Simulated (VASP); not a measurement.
# CsLiZnS2 (I-4m2) in VASP: further runs

CsLiZnS2 is run at these levels: r2SCAN, r2SCAN+U; tasks: single point.

Program: VASP 6.6.1. These are calculated values, not measurements. Logs are shortened: lines on timing, memory, paths and dates and some standing lists are left out, and cuts for length are marked.

**1. The cell of the first run**

Symmetry: I-4m2, No. 119, tetragonal system. The conventional cell has a = 4.085 Å, b = 4.085 Å, c = 14.285 Å, α = 90.00°, β = 90.00°, γ = 90.00°. Cs (site symmetry -4m2) has 10 S at 3.67 to 4.88 Å and 4 Cs at 4.09 Å and 4 Li at 4.11 Å and 4 Zn at 4.11 Å within 4.9 Å. Li (site symmetry -4m2) has 4 S at 2.43 Å and 4 Zn at 2.89 Å within 3.2 Å. Within 3.2 Å of Zn (site symmetry -4m2) lie 4 S at 2.43 Å and 4 Li at 2.89 Å. S (site symmetry 2mm) has 2 Zn at 2.43 Å and 2 Li at 2.43 Å within 3.2 Å.

**2. Single point, r2SCAN**

POSCAR

```
CsLiZnS2
1.0
   -2.0426790000      2.0426790000      7.1427180000
    2.0426790000     -2.0426790000      7.1427180000
    2.0426790000      2.0426790000     -7.1427180000
Cs Li Zn S
1 1 1 2
Direct
    0.0000000000      0.0000000000      0.0000000000
    0.2500000000      0.7500000000      0.5000000000
    0.7500000000      0.2500000000      0.5000000000
    0.6582049998      0.6582049998      0.0000000000
    0.3417950002      0.3417950002      0.0000000000
```

INCAR.step1

```
SYSTEM = CsLiZnS2
PREC = Accurate
ENCUT = 520
ISMEAR = 0
SIGMA = 0.01
LREAL = .FALSE.
LASPH = .TRUE.
NELM = 80
NBANDS = 26
GGA = PE
ALGO = Normal
EDIFF = 1E-4
LWAVE = .TRUE.
LCHARG = .FALSE.
```

INCAR.step2

```
SYSTEM = CsLiZnS2
PREC = Accurate
ENCUT = 520
EDIFF = 1E-6
ISMEAR = 0
SIGMA = 0.01
LREAL = .FALSE.
LASPH = .TRUE.
NELM = 80
ALGO = Normal
ISIF = 2
LWAVE = .FALSE.
LCHARG = .TRUE.
METAGGA = R2SCAN
LMIXTAU = .TRUE.
LELF = .TRUE.
LVHAR = .TRUE.
NBANDS = 26
ISTART = 1
```

KPOINTS

```
regular mesh
0
G
  6 6 6
  0 0 0
```

Potentials or basis: VASP PAW PBE potentials, release 64 (Cs_sv, Li_sv, Zn, S).

On the command line:

```sh
> cat potpaw_PBE.64/Cs_sv/POTCAR potpaw_PBE.64/Li_sv/POTCAR potpaw_PBE.64/Zn/POTCAR potpaw_PBE.64/S/POTCAR > POTCAR
> cp INCAR.step1 INCAR
> mpirun -np 1 vasp_std > vasp.out
> cp INCAR.step2 INCAR
> mpirun -np 1 vasp_std > vasp.out
```

OUTCAR:

```text
SYSTEM = CsLiZnS2
   PREC = Accurate
   ENCUT = 520
   EDIFF = 1E-6
   ISMEAR = 0
   LREAL = .FALSE.
   LASPH = .TRUE.
   NELM = 80
   ISIF = 2
   METAGGA = R2SCAN
   ISTART = 1

 ion  position               nearest neighbor table
   1  0.000  0.000  0.000-
   2  0.250  0.750  0.500-   5 2.43   4 2.43   5 2.43   4 2.43
   3  0.750  0.250  0.500-   5 2.43   4 2.43   5 2.43   4 2.43
   4  0.658  0.658  0.000-   2 2.43   3 2.43   2 2.43   3 2.43
   5  0.342  0.342  0.000-   2 2.43   3 2.43   2 2.43   3 2.43

  LATTYP: Found a body centered tetragonal cell.
 ALAT       =     4.0853580000
 C/A-ratio  =     3.4967403102

  Lattice vectors:

 A1 = (  -2.0426790000,   2.0426790000,   7.1427180000)
 A2 = (   2.0426790000,  -2.0426790000,   7.1427180000)
 A3 = (   2.0426790000,   2.0426790000,  -7.1427180000)

Analysis of symmetry for initial positions (statically):
=====================================================================
 Subroutine PRICEL returns:
 Original cell was already a primitive cell.

 Routine SETGRP: Setting up the symmetry group for a
 body centered tetragonal supercell.

 Subroutine GETGRP returns: Found  8 space group operations
 (whereof  8 operations were pure point group operations)
 out of a pool of 16 trial point group operations.

The static configuration has the point symmetry D_2d.

Analysis of symmetry for dynamics (positions and initial velocities):
=====================================================================
 Subroutine PRICEL returns:
 Original cell was already a primitive cell.

 Routine SETGRP: Setting up the symmetry group for a
 body centered tetragonal supercell.

 Subroutine GETGRP returns: Found  8 space group operations
 (whereof  8 operations were pure point group operations)
 out of a pool of 16 trial point group operations.

The dynamic configuration has the point symmetry D_2d.

 Subroutine INISYM returns: Found  8 space group operations
 (whereof  8 operations are pure point group operations),
 and found     1 'primitive' translations

----------------------------------------------------------------------------------------

                                     Primitive cell

  volume of cell :     119.2130

  direct lattice vectors                    reciprocal lattice vectors
    -2.042679000  2.042679000  7.142718000     0.000000000  0.244776590  0.070001364
     2.042679000 -2.042679000  7.142718000     0.244776590  0.000000000  0.070001364
     2.042679000  2.042679000 -7.142718000     0.244776590  0.244776590  0.000000000

  length of vectors
     7.704770952  7.704770952  7.704770952     0.254589414  0.254589414  0.346166373

  position of ions in fractional coordinates (direct lattice)
     0.000000000  0.000000000  0.000000000
     0.250000000  0.750000000  0.500000000
     0.750000000  0.250000000  0.500000000
     0.658205000  0.658205000  0.000000000
     0.341795000  0.341795000  0.000000000

  ion indices of the primitive-cell ions
   primitive index   ion index
                 1           1
                 2           2
                 3           3
                 4           4
                 5           5

----------------------------------------------------------------------------------------

 KPOINTS: regular mesh

Automatic generation of k-mesh.
 Grid dimensions read from file:
 generate k-points for:    6    6    6

 Generating k-lattice:

  Cartesian coordinates                     Fractional coordinates (reciprocal lattice)
     0.000000000  0.040796098  0.011666894     0.166666667 -0.000000000  0.000000000
     0.040796098  0.000000000  0.011666894    -0.000000000  0.166666667  0.000000000
     0.040796098  0.040796098  0.000000000     0.000000000  0.000000000  0.166666667

  Length of vectors
     0.042431569  0.042431569  0.057694396

  Shift w.r.t. Gamma in fractional coordinates (k-lattice)
     0.000000000  0.000000000  0.000000000

 Subroutine IBZKPT returns following result:
 ===========================================

 Found     30 irreducible k-points:

 Following reciprocal coordinates:
            Coordinates               Weight
  0.000000  0.000000  0.000000      1.000000
  0.166667  0.000000  0.000000      8.000000
  0.333333  0.000000 -0.000000      8.000000
  0.500000  0.000000  0.000000      4.000000
  0.166667  0.166667  0.000000      8.000000
  0.333333  0.166667 -0.000000     16.000000
[... 16 lines left out ...]
 -0.333333 -0.333333  0.166667      8.000000
 -0.166667 -0.333333  0.166667      8.000000
 [... further k-points ...]
   k-points           NKPTS =     30   k-points in BZ     NKDIM =     30   number of bands    NBANDS=     26
   number of dos      NEDOS =    301   number of ions     NIONS =      5
   total plane-waves  NPLWV = 216000
   dimension x,y,z NGX =    60 NGY =   60 NGZ =   60
   dimension x,y,z NGXF=   120 NGYF=  120 NGZF=  120
   ions per type =               1   1   1   2
   NGX,Y,Z   is equivalent  to a cutoff of  12.95, 12.95, 12.95 a.u.
   NGXF,Y,Z  is equivalent  to a cutoff of  25.89, 25.89, 25.89 a.u.
 SYSTEM =  CsLiZnS2
   PREC   = accura    normal or accurate (medium, high low for compatibility)
   ISTART =      1    job   : 0-new  1-cont  2-samecut
   ICHARG =      0    charge: 1-file 2-atom 10-const
   ISPIN  =      1    spin polarized calculation?
   LNONCOLLINEAR =      F non collinear calculations
   LSORBIT =      F    spin-orbit coupling
   LASPH  =      T    aspherical Exc in radial PAW
   ENCUT  =  520.0 eV  38.22 Ry    6.18 a.u.  14.33 14.33 14.33*2*pi/ulx,y,z
   NELM   =     80;   NELMIN=  2; NELMDL=  0     # of ELM steps
   EDIFF  = 0.1E-05   stopping-criterion for ELM
   LREAL  =      F    real-space projection
   EDIFFG = 0.1E-04   stopping-criterion for IOM
   NSW    =      0    number of steps for IOM
   IBRION =     -1    ionic relax: 0-MD 1-quasi-New 2-CG
   NFREE  =      0    steps in history (QN), initial steepest desc. (CG)
   ISIF   =      2    stress and relaxation
   ISYM   =      2    0-nonsym 1-usesym 2-fastsym
   POTIM  = 0.5000    time-step for ionic-motion
   TEBEG  =    0.0;   TEEND  =   0.0 temperature during run
   PSTRESS=    0.0 pullay stress
   NELECT =      36.0000    total number of electrons
   NUPDOWN=      -1.0000    fix difference up-down
   EMIN   =  10.00;   EMAX   =-10.00  energy-range for DOS
   EFERMI =   0.00;   METHOD = LEGACY
   ISMEAR =     0;   SIGMA  =   0.01  broadening in eV -4-tet -1-fermi 0-gaus
   EFERMI_NEDOS =   21; number of points for ismear=-14 and -15
   IALGO  =     38    algorithm
   IMIX   =      4    mixing-type and parameters
     AMIX     =   0.40;   BMIX     =  1.00
     AMIX_MAG =   1.60;   BMIX_MAG =  1.00
  volume/ion in A,a.u.               =      23.84       160.90
  Fermi-wavevector in a.u.,A,eV,Ry     =   1.098334  2.075550 16.413218  1.206338
  Thomas-Fermi vector in A             =   2.234710
   LORBIT       =      0    0 simple, 1 ext, 2 COOP (PROOUT), +10 PAW based schemes
   METAGGA = R2SCAN    functional components
   LHFCALC =     F    Hartree Fock is set to
   AEXX    =    0.0000 exact exchange contribution
   IVDW    =     0    specifies the selected vdW correction
   LEPSILON=     F    determine dielectric tensor
   LRPA    =     F    only Hartree local field effects (RPA)
 non-spin polarized calculation
 Gauss-broadening in eV      SIGMA  =   0.01
  energy-cutoff  :      520.00
  volume of cell :      119.21
 maximum number of plane-waves:      3233
 NGX is ok and might be reduce to    60
   NGX = 29   NGY = 29   NGZ = 29

 number of electron      35.9999997 magnetization

 Free energy of the ion-electron system (eV)
  ---------------------------------------------------
  ext. energy  EPLUGINS =         0.00000000
  ---------------------------------------------------
  free energy    TOTEN  =       -59.02141990 eV

  energy without entropy =      -59.02141990  energy(sigma->0) =      -59.02141990

 E-fermi :   1.3825     XC(G=0):  -9.3095

 val. band max:        1.2496201759   @ k =   0.0000   0.0000   0.0000
 cond. band min:       4.3047161031   @ k =   0.0000   0.0000   0.0000
 fundamental gap:      3.0550959272
 Fermi energy:         1.3825022753

 k-point     1 :       0.0000    0.0000    0.0000
  band No.  band energies     occupation
      1     -44.2566      2.00000
      2     -20.1178      2.00000
      3     -10.7948      2.00000
      4     -10.1973      2.00000
      5      -6.4857      2.00000
      6      -6.1896      2.00000
[... 18 lines left out ...]
     25       8.8677      0.00000
     26       9.6686      0.00000

 k-point     2 :       0.1667    0.0000    0.0000
  band No.  band energies     occupation
      1     -44.2566      2.00000
      2     -20.0967      2.00000
      3     -10.7297      2.00000
      4     -10.1688      2.00000
      5      -6.5072      2.00000
      6      -6.4235      2.00000
[... 18 lines left out ...]
     25       9.0067      0.00000
     26       9.7382      0.00000

 k-point     3 :       0.3333    0.0000   -0.0000
  band No.  band energies     occupation
      1     -44.2564      2.00000
      2     -20.0540      2.00000
      3     -10.5585      2.00000
      4     -10.1600      2.00000
      5      -6.8159      2.00000
      6      -6.5511      2.00000
[... 18 lines left out ...]
     25       9.1343      0.00000
     26       9.2427      0.00000

 k-point     4 :       0.5000    0.0000    0.0000
  band No.  band energies     occupation
      1     -44.2563      2.00000
      2     -20.0322      2.00000
      3     -10.4136      2.00000
      4     -10.2206      2.00000
      5      -6.9787      2.00000
      6      -6.5742      2.00000
[... 18 lines left out ...]
     25       9.1133      0.00000
     26       9.2516      0.00000

 k-point     5 :       0.1667    0.1667    0.0000
  band No.  band energies     occupation
      1     -44.2565      2.00000
      2     -20.0760      2.00000
      3     -10.6616      2.00000
      4     -10.1441      2.00000
      5      -6.5041      2.00000
      6      -6.4030      2.00000
[... 18 lines left out ...]
     25       8.6689      0.00000
     26       9.2796      0.00000

 k-point     6 :       0.3333    0.1667   -0.0000
  band No.  band energies     occupation
      1     -44.2563      2.00000
      2     -20.0340      2.00000
      3     -10.4752      2.00000
      4     -10.1448      2.00000
      5      -6.7949      2.00000
      6      -6.5126      2.00000
[... 427 lines left out ...]
 k-point    21 :      -0.3333    0.5000    0.1667
  band No.  band energies     occupation
      1     -44.2563      2.00000
      2     -20.0339      2.00000
      3     -10.4617      2.00000
      4     -10.1668      2.00000
      5      -6.7872      2.00000
      6      -6.5002      2.00000
[... 18 lines left out ...]
     25       8.9323      0.00000
     26       9.3327      0.00000

 k-point    22 :      -0.1667    0.5000    0.1667
  band No.  band energies     occupation
      1     -44.2564      2.00000
      2     -20.0539      2.00000
      3     -10.5457      2.00000
      4     -10.1846      2.00000
      5      -6.7998      2.00000
      6      -6.5314      2.00000
[... 18 lines left out ...]
     25       8.9576      0.00000
     26       9.7057      0.00000

 k-point    23 :      -0.3333   -0.3333    0.1667
  band No.  band energies     occupation
      1     -44.2565      2.00000
      2     -20.0759      2.00000
      3     -10.6730      2.00000
      4     -10.1391      2.00000
      5      -6.4863      2.00000
      6      -6.4037      2.00000
[... 18 lines left out ...]
     25       8.9895      0.00000
     26       9.1555      0.00000

 k-point    24 :      -0.1667   -0.3333    0.1667
  band No.  band energies     occupation
      1     -44.2566      2.00000
      2     -20.0966      2.00000
      3     -10.7491      2.00000
      4     -10.1517      2.00000
      5      -6.4925      2.00000
      6      -6.4158      2.00000
[... 18 lines left out ...]
     25       8.9278      0.00000
     26       9.5819      0.00000

 [... further k-points ...]
[... 5 lines left out ...]
  --------------------------------------------------------------------------------------
  -------------------------------------------------------------------------------------
  Total       -0.9912020     -0.9912020     -0.8943768      0.0000000      0.0000000      0.0000000
  in kB      -13.3213731    -13.3213731    -12.0200803      0.0000000      0.0000000      0.0000000
  external PRESSURE =     -12.8876089 kB  Pullay stress =       0.0000000 kB

 VOLUME and BASIS-vectors are now :
 -----------------------------------------------------------------------------
  energy-cutoff  :      520.00
  volume of cell :      119.21
      direct lattice vectors                 reciprocal lattice vectors
    -2.042679000  2.042679000  7.142718000     0.000000000  0.244776590  0.070001364
     2.042679000 -2.042679000  7.142718000     0.244776590  0.000000000  0.070001364
     2.042679000  2.042679000 -7.142718000     0.244776590  0.244776590  0.000000000

 POSITION                                       TOTAL-FORCE (eV/Angst)
 -----------------------------------------------------------------------------------
      0.00000      0.00000      0.00000         0.000000      0.000000      0.000000
      2.04268     -0.00000      3.57136         0.000000      0.000000      0.000000
     -0.00000      2.04268      3.57136         0.000000      0.000000      0.000000
      0.00000      0.00000      9.40275         0.000000      0.000000      0.196601
      0.00000      0.00000      4.88269        -0.000000     -0.000000     -0.196601
 -----------------------------------------------------------------------------------
    total drift:                                0.000005     -0.000005      0.000000

  FREE ENERGIE OF THE ION-ELECTRON SYSTEM (eV)
  ---------------------------------------------------
  free  energy   TOTEN  =       -59.0214198952 eV

  energy  without entropy=      -59.0214198952  energy(sigma->0) =      -59.02141990
```

Run time: 13 min. Hardware: 1 thread of Intel Xeon 6975P-C (Granite Rapids), shared host; peak memory 0.59 GiB.

What came out:

```yaml
Free_energy: -59.0214 eV
Largest_force: 0.197 eV/Å
Band_gap_on_the_k_mesh: 3.06 eV
```

Forces on the atoms (eV/Å):
```
Cs   0.000  0.000  0.000
Li   0.000  0.000  0.000
Zn   0.000  0.000  0.000
S    0.000  0.000  0.197
S    0.000  0.000 -0.197
```

Caveat: the cutoff is under 1.25 times the usual one of these potentials, so pressure, stress and relaxed cells hold a basis-set (Pulay) error; the PAW data sets were made with another functional, which shifts forces and pressure a little; spin-orbit coupling is left out, which moves the levels of the heavy elements. A k mesh can miss the band edges.

**3. Single point, r2SCAN+U**

POSCAR is that of step 2.

INCAR.step1

```
ALGO     = Normal         # electronic algorithm
EDIFF    = 1E-4           # SCF threshold, eV
ENCUT    = 520            # plane-wave cutoff, eV
GGA      = PE             # functional
ISMEAR   = 0              # smearing method
LASPH    = True           # aspherical terms in the spheres
LCHARG   = False          # write CHGCAR
LDAU     = True           # DFT+U
LDAUJ    = 0 0 0 0      
LDAUL    = -1 -1 2 -1     # shell
LDAUTYPE = 2            
LDAUU    = 0 0 1.5 0      # U, eV
LREAL    = False          # projectors in reciprocal space
LWAVE    = True           # write WAVECAR
NBANDS   = 26             # bands
NELM     = 150            # most SCF steps
PREC     = Accurate       # precision mode
SIGMA    = 0.01           # smearing width, eV
```

INCAR.step2

```
ALGO     = Normal         # electronic algorithm
EDIFF    = 1E-7           # SCF threshold, eV
ENCUT    = 520            # plane-wave cutoff, eV
ISIF     = 2              # what is computed and relaxed
ISMEAR   = 0              # smearing method
ISTART   = 1            
LASPH    = True           # aspherical terms in the spheres
LCHARG   = True           # write CHGCAR
LDAU     = True           # DFT+U
LDAUJ    = 0 0 0 0      
LDAUL    = -1 -1 2 -1     # shell
LDAUPRINT= 1            
LDAUTYPE = 2            
LDAUU    = 0 0 1.5 0      # U, eV
LELF     = True           # ELF
LMIXTAU  = True         
LREAL    = False          # projectors in reciprocal space
LVHAR    = True         
LWAVE    = False          # write WAVECAR
METAGGA  = R2SCAN         # meta-GGA
NBANDS   = 26             # bands
NELM     = 150            # most SCF steps
PREC     = Accurate       # precision mode
SIGMA    = 0.01           # smearing width, eV
```

KPOINTS

```
k-points
0
Gamma
  6 6 6
```

Potentials or basis: VASP PAW PBE potentials, release 64 (Cs_sv, Li_sv, Zn, S).

On the command line:

```sh
> cat potpaw_PBE.64/Cs_sv/POTCAR potpaw_PBE.64/Li_sv/POTCAR potpaw_PBE.64/Zn/POTCAR potpaw_PBE.64/S/POTCAR > POTCAR
> cp INCAR.step1 INCAR
> mpirun -np 1 vasp_std > vasp.out
> cp INCAR.step2 INCAR
> mpirun -np 1 vasp_std > vasp.out
```

Run time: 12 min. Hardware: 1 thread of Intel Xeon 6975P-C (Granite Rapids), shared host; peak memory 0.6 GiB.

The run converged. Its results:

```yaml
Free_energy: -58.9019 eV
Largest_force: 0.233 eV/Å
Band_gap_on_the_k_mesh: 3.10 eV
```

Forces on the atoms (eV/Å):
```
Cs   0.000  0.000  0.000
Li   0.000  0.000  0.000
Zn   0.000  0.000  0.000
S    0.000  0.000  0.233
S    0.000  0.000 -0.233
```

Levels at points of the mesh, in eV from the valence-band top:
```csv
k point,band 16,band 17,band 18,band 19,band 20,band 21
"(0.00, 0.00, 0.00)",-0.04,0.00,0.00,3.10,4.30,4.92
"(0.50, 0.00, 0.00)",-0.71,-0.57,-0.42,3.87,5.22,6.56
"(0.50, 0.50, 0.00)",-1.69,-1.43,-1.23,4.16,5.19,5.77
"(0.50, 0.50, 0.50)",-0.77,-0.11,-0.11,3.53,3.70,5.10
```

Eigenvalues of the final occupation matrices:
```
    site  spin  trace               eigenvalues
site 3 d     1   4.93  0.98 0.98 0.99 0.99 0.99
site 3 d     2   4.93  0.98 0.98 0.99 0.99 0.99
```

Caveat: the cutoff is under 1.25 times the usual one of these potentials, so pressure, stress and relaxed cells hold a basis-set (Pulay) error; the PAW data sets were made with another functional, which shifts forces and pressure a little; spin-orbit coupling is left out, which moves the levels of the heavy elements.
